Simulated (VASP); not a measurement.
# Sr3Ag (Pm-3m) in VASP: a series of runs, part 2 of 2

VASP 6.6.1. Earlier steps stand in the parts before.

### Step 3. Relaxation of cell and atoms, PBEsol

This run uses another cell than the first one, of 41.39 Å³/atom.

INCAR reads:

```
SYSTEM = Sr3Ag
PREC = Accurate
ENCUT = 600
EDIFF = 1E-6
ISMEAR = 1
SIGMA = 0.1
LREAL = .FALSE.
LASPH = .TRUE.
NELM = 60
ALGO = Normal
ISIF = 3
LWAVE = .FALSE.
LCHARG = .FALSE.
GGA = PS
IBRION = 2
NSW = 80
EDIFFG = -0.03
```

KPOINTS reads:

```
regular mesh
0
G
  4 4 4
  0 0 0
```

POSCAR reads:

```
Sr3Ag
1.0
    5.4908750000      0.0000000000      0.0000000000
    0.0000000000      5.4908750000      0.0000000000
    0.0000000000      0.0000000000      5.4908750000
Sr Ag
3 1
Direct
    0.0000000000      0.5000000000      0.5000000000
    0.5000000000      0.0000000000      0.5000000000
    0.5000000000      0.5000000000      0.0000000000
    0.0000000000      0.0000000000      0.0000000000
```

Potentials or basis: VASP PAW PBE potentials, release 64 (Sr_sv, Ag).

Launch:

```console
> cat potpaw_PBE.64/Sr_sv/POTCAR potpaw_PBE.64/Ag/POTCAR > POTCAR
> mpirun -np 1 vasp_std > vasp.out
```

OUTCAR:

```text
SYSTEM = Sr3Ag
   PREC = Accurate
   ENCUT = 600
   EDIFF = 1E-6
   ISMEAR = 1
   LREAL = .FALSE.
   LASPH = .TRUE.
   NELM = 60
   ISIF = 3
   GGA = PS
   IBRION = 2
   NSW = 80
   EDIFFG = -0.03

 ion  position               nearest neighbor table
   1  0.000  0.500  0.500-   2 3.88   3 3.88   4 3.88   3 3.88   4 3.88   2 3.88   4 3.88   4 3.88
                             2 3.88   3 3.88   3 3.88   2 3.88
   2  0.500  0.000  0.500-   1 3.88   3 3.88   4 3.88   3 3.88   4 3.88   1 3.88   3 3.88   3 3.88
                             1 3.88   4 3.88   4 3.88   1 3.88
   3  0.500  0.500  0.000-   1 3.88   2 3.88   4 3.88   1 3.88   2 3.88   2 3.88   4 3.88   2 3.88
                             1 3.88   4 3.88   1 3.88   4 3.88
   4  0.000  0.000  0.000-   1 3.88   2 3.88   3 3.88   1 3.88   2 3.88   1 3.88   3 3.88   1 3.88
                             2 3.88   3 3.88   2 3.88   3 3.88

  LATTYP: Found a simple cubic cell.
 ALAT       =     5.4908750000

  Lattice vectors:

 A1 = (   5.4908750000,   0.0000000000,   0.0000000000)
 A2 = (   0.0000000000,   5.4908750000,   0.0000000000)
 A3 = (   0.0000000000,   0.0000000000,   5.4908750000)

Analysis of symmetry for initial positions (statically):
=====================================================================
 Subroutine PRICEL returns:
 Original cell was already a primitive cell.

 Routine SETGRP: Setting up the symmetry group for a
 simple cubic supercell.

 Subroutine GETGRP returns: Found 48 space group operations
 (whereof 48 operations were pure point group operations)
 out of a pool of 48 trial point group operations.

The static configuration has the point symmetry O_h .

Analysis of symmetry for dynamics (positions and initial velocities):
=====================================================================
 Subroutine PRICEL returns:
 Original cell was already a primitive cell.

 Routine SETGRP: Setting up the symmetry group for a
 simple cubic supercell.

 Subroutine GETGRP returns: Found 48 space group operations
 (whereof 48 operations were pure point group operations)
[... 102 lines left out ...]
   NELECT =      41.0000    total number of electrons
   NUPDOWN=      -1.0000    fix difference up-down
   EMIN   =  10.00;   EMAX   =-10.00  energy-range for DOS
   EFERMI =   0.00;   METHOD = LEGACY
   ISMEAR =     1;   SIGMA  =   0.10  broadening in eV -4-tet -1-fermi 0-gaus
   EFERMI_NEDOS =   21; number of points for ismear=-14 and -15
   IALGO  =     38    algorithm
   IMIX   =      4    mixing-type and parameters
     AMIX     =   0.40;   BMIX     =  1.00
     AMIX_MAG =   1.60;   BMIX_MAG =  1.00
  volume/ion in A,a.u.               =      41.39       279.29
  Fermi-wavevector in a.u.,A,eV,Ry     =   1.028082  1.942794 14.380722  1.056953
  Thomas-Fermi vector in A             =   2.162060
   LORBIT       =      0    0 simple, 1 ext, 2 COOP (PROOUT), +10 PAW based schemes
   GGA     = PS    functional components
   LHFCALC =     F    Hartree Fock is set to
   AEXX    =    0.0000 exact exchange contribution
   IVDW    =     0    specifies the selected vdW correction
   LEPSILON=     F    determine dielectric tensor
   LRPA    =     F    only Hartree local field effects (RPA)
 conjugate gradient relaxation of ions
 non-spin polarized calculation
 Methfessel and Paxton  Order N= 1 SIGMA  =   0.10
  energy-cutoff  :      600.00
  volume of cell :      165.55
 maximum number of plane-waves:      5552
 NGX is ok and might be reduce to    48
   NGX = 21   NGY = 21   NGZ = 21

--------------------------------------- Ionic step        1  -------------------------------------------

 number of electron      40.9999995 magnetization

 Free energy of the ion-electron system (eV)
  ---------------------------------------------------
  ext. energy  EPLUGINS =         0.00000000
  ---------------------------------------------------
  free energy    TOTEN  =        -8.58492752 eV

  energy without entropy =       -8.58209746  energy(sigma->0) =       -8.58398416

------------------------ aborting loop because EDIFF is reached ----------------------------------------

  FORCE on cell =-STRESS in cart. coord.  units (eV):
  Direction    XX          YY          ZZ          XY          YZ          ZX
  --------------------------------------------------------------------------------------
  -------------------------------------------------------------------------------------
  Total       -1.1989864     -1.1989864     -1.1989864     -0.0000000     -0.0000000     -0.0000000
  in kB      -11.6037980    -11.6037980    -11.6037980     -0.0000000     -0.0000000     -0.0000000
  external PRESSURE =     -11.6037980 kB  Pullay stress =       0.0000000 kB
[... 63 lines left out ...]
--------------------------------------- Ionic step        3  -------------------------------------------

 number of electron      41.0000004 magnetization

 Free energy of the ion-electron system (eV)
  ---------------------------------------------------
  ext. energy  EPLUGINS =         0.00000000
  ---------------------------------------------------
  free energy    TOTEN  =        -8.63126295 eV

  energy without entropy =       -8.62841970  energy(sigma->0) =       -8.63031520

 E-fermi :   2.7495     XC(G=0):  -8.5605

 val. band max:        2.5142124230   @ k =   0.5000   0.2500   0.0000
 cond. band min:       2.7943146458   @ k =   0.2500   0.2500   0.0000
 fundamental gap:      0.2801022228
 Fermi energy:         2.7495139421

 k-point     1 :       0.0000    0.0000    0.0000
  band No.  band energies     occupation
      1     -33.5074      2.00000
      2     -33.4388      2.00000
      3     -33.4388      2.00000
      4     -15.7341      2.00000
      5     -15.7341      2.00000
      6     -15.7341      2.00000
[... 290 lines left out ...]
  FREE ENERGIE OF THE ION-ELECTRON SYSTEM (eV)
  ---------------------------------------------------
  free  energy   TOTEN  =        -8.6312629498 eV

  energy  without entropy=       -8.6284196985  energy(sigma->0) =       -8.63031520

 reached required accuracy - stopping structural energy minimisation
```

OSZICAR:

```text
N       E                     dE             d eps       ncg     rms          rms(c)
DAV:   1     0.295645717896E+03    0.29565E+03   -0.20787E+04   480   0.165E+03
DAV:   2     0.140664724056E+02   -0.28158E+03   -0.27959E+03   592   0.354E+02
DAV:   3    -0.777200038567E+01   -0.21838E+02   -0.21589E+02   768   0.771E+01
[... 26 lines left out ...]
DAV:   5    -0.862987253045E+01   -0.36836E-02   -0.93469E-03   664   0.371E-01    0.377E-01
DAV:   6    -0.863108531348E+01   -0.12128E-02   -0.81845E-03   688   0.423E-01    0.776E-02
DAV:   7    -0.863122686560E+01   -0.14155E-03   -0.84323E-04   784   0.129E-01    0.727E-02
DAV:   8    -0.863126224206E+01   -0.35376E-04   -0.72160E-05   616   0.483E-02    0.199E-02
DAV:   9    -0.863126294981E+01   -0.70775E-06   -0.30914E-06   400   0.117E-02
   3 F= -.86312629E+01 E0= -.86303152E+01  d E =-.463354E-01
```

Wall time 74 s (1 thread of Intel Xeon 6975P-C (Granite Rapids), shared host); peak memory 0.35 GiB.

Results:

```
Free energy                           : -8.6313 eV
Relaxed volume                        : 38.41 Å³/atom
Relaxed cell                          : a = 5.356 Å, b = 5.356 Å, c = 5.356 Å, α = 90.00°, β = 90.00°, γ = 90.00°
Space group after relaxing (to 0.1 Å) : Pm-3m (No. 221)
Energy gained by relaxing             : 11.6 meV/atom
Ionic steps                           : 3
Pressure after relaxing               : 0.0 GPa
Band gap on the k mesh                : zero (an odd number of electrons rules out a gap without spin polarisation)
```

The path:
| step | energy change (eV) | largest force (eV/Å) | pressure (GPa) | volume (Å³) |
| --- | --- | --- | --- | --- |
| 1 | 0.0000 | 0.0000 | -1.16 | 165.55 |
| 2 | -0.0378 | 0.0000 | -0.53 | 158.47 |
| 3 | -0.0463 | 0.0000 | -0.02 | 153.65 |

Final structure:
```
Sr Ag
1.0
     5.35601    0.00000    0.00000
     0.00000    5.35601    0.00000
     0.00000    0.00000    5.35601
Sr Ag
3 1
Direct
  0.00000 0.50000 0.50000
  0.50000 0.00000 0.50000
  0.50000 0.50000 0.00000
  0.00000 0.00000 0.00000
```

Levels at points of the mesh, in eV from the Fermi level:
| k point | band 16 | band 17 | band 18 | band 19 | band 20 | band 21 | band 22 | band 23 | band 24 |
| --- | --- | --- | --- | --- | --- | --- | --- | --- | --- |
| (0.00, 0.00, 0.00) | -4.17 | -4.17 | -4.17 | -1.62 | 0.39 | 0.39 | 0.76 | 0.76 | 0.76 |
| (0.50, 0.00, 0.00) | -4.13 | -4.13 | -3.00 | -2.57 | -0.37 | 0.51 | 0.51 | 0.99 | 1.51 |
| (0.50, 0.50, 0.00) | -4.13 | -4.05 | -2.34 | -1.34 | -1.34 | -0.73 | 0.47 | 1.04 | 1.28 |
| (0.50, 0.50, 0.50) | -4.07 | -4.07 | -2.53 | -0.52 | -0.52 | -0.52 | 0.35 | 0.35 | 0.35 |

Caveat: the PAW data sets were made with another functional, which shifts forces and pressure a little.
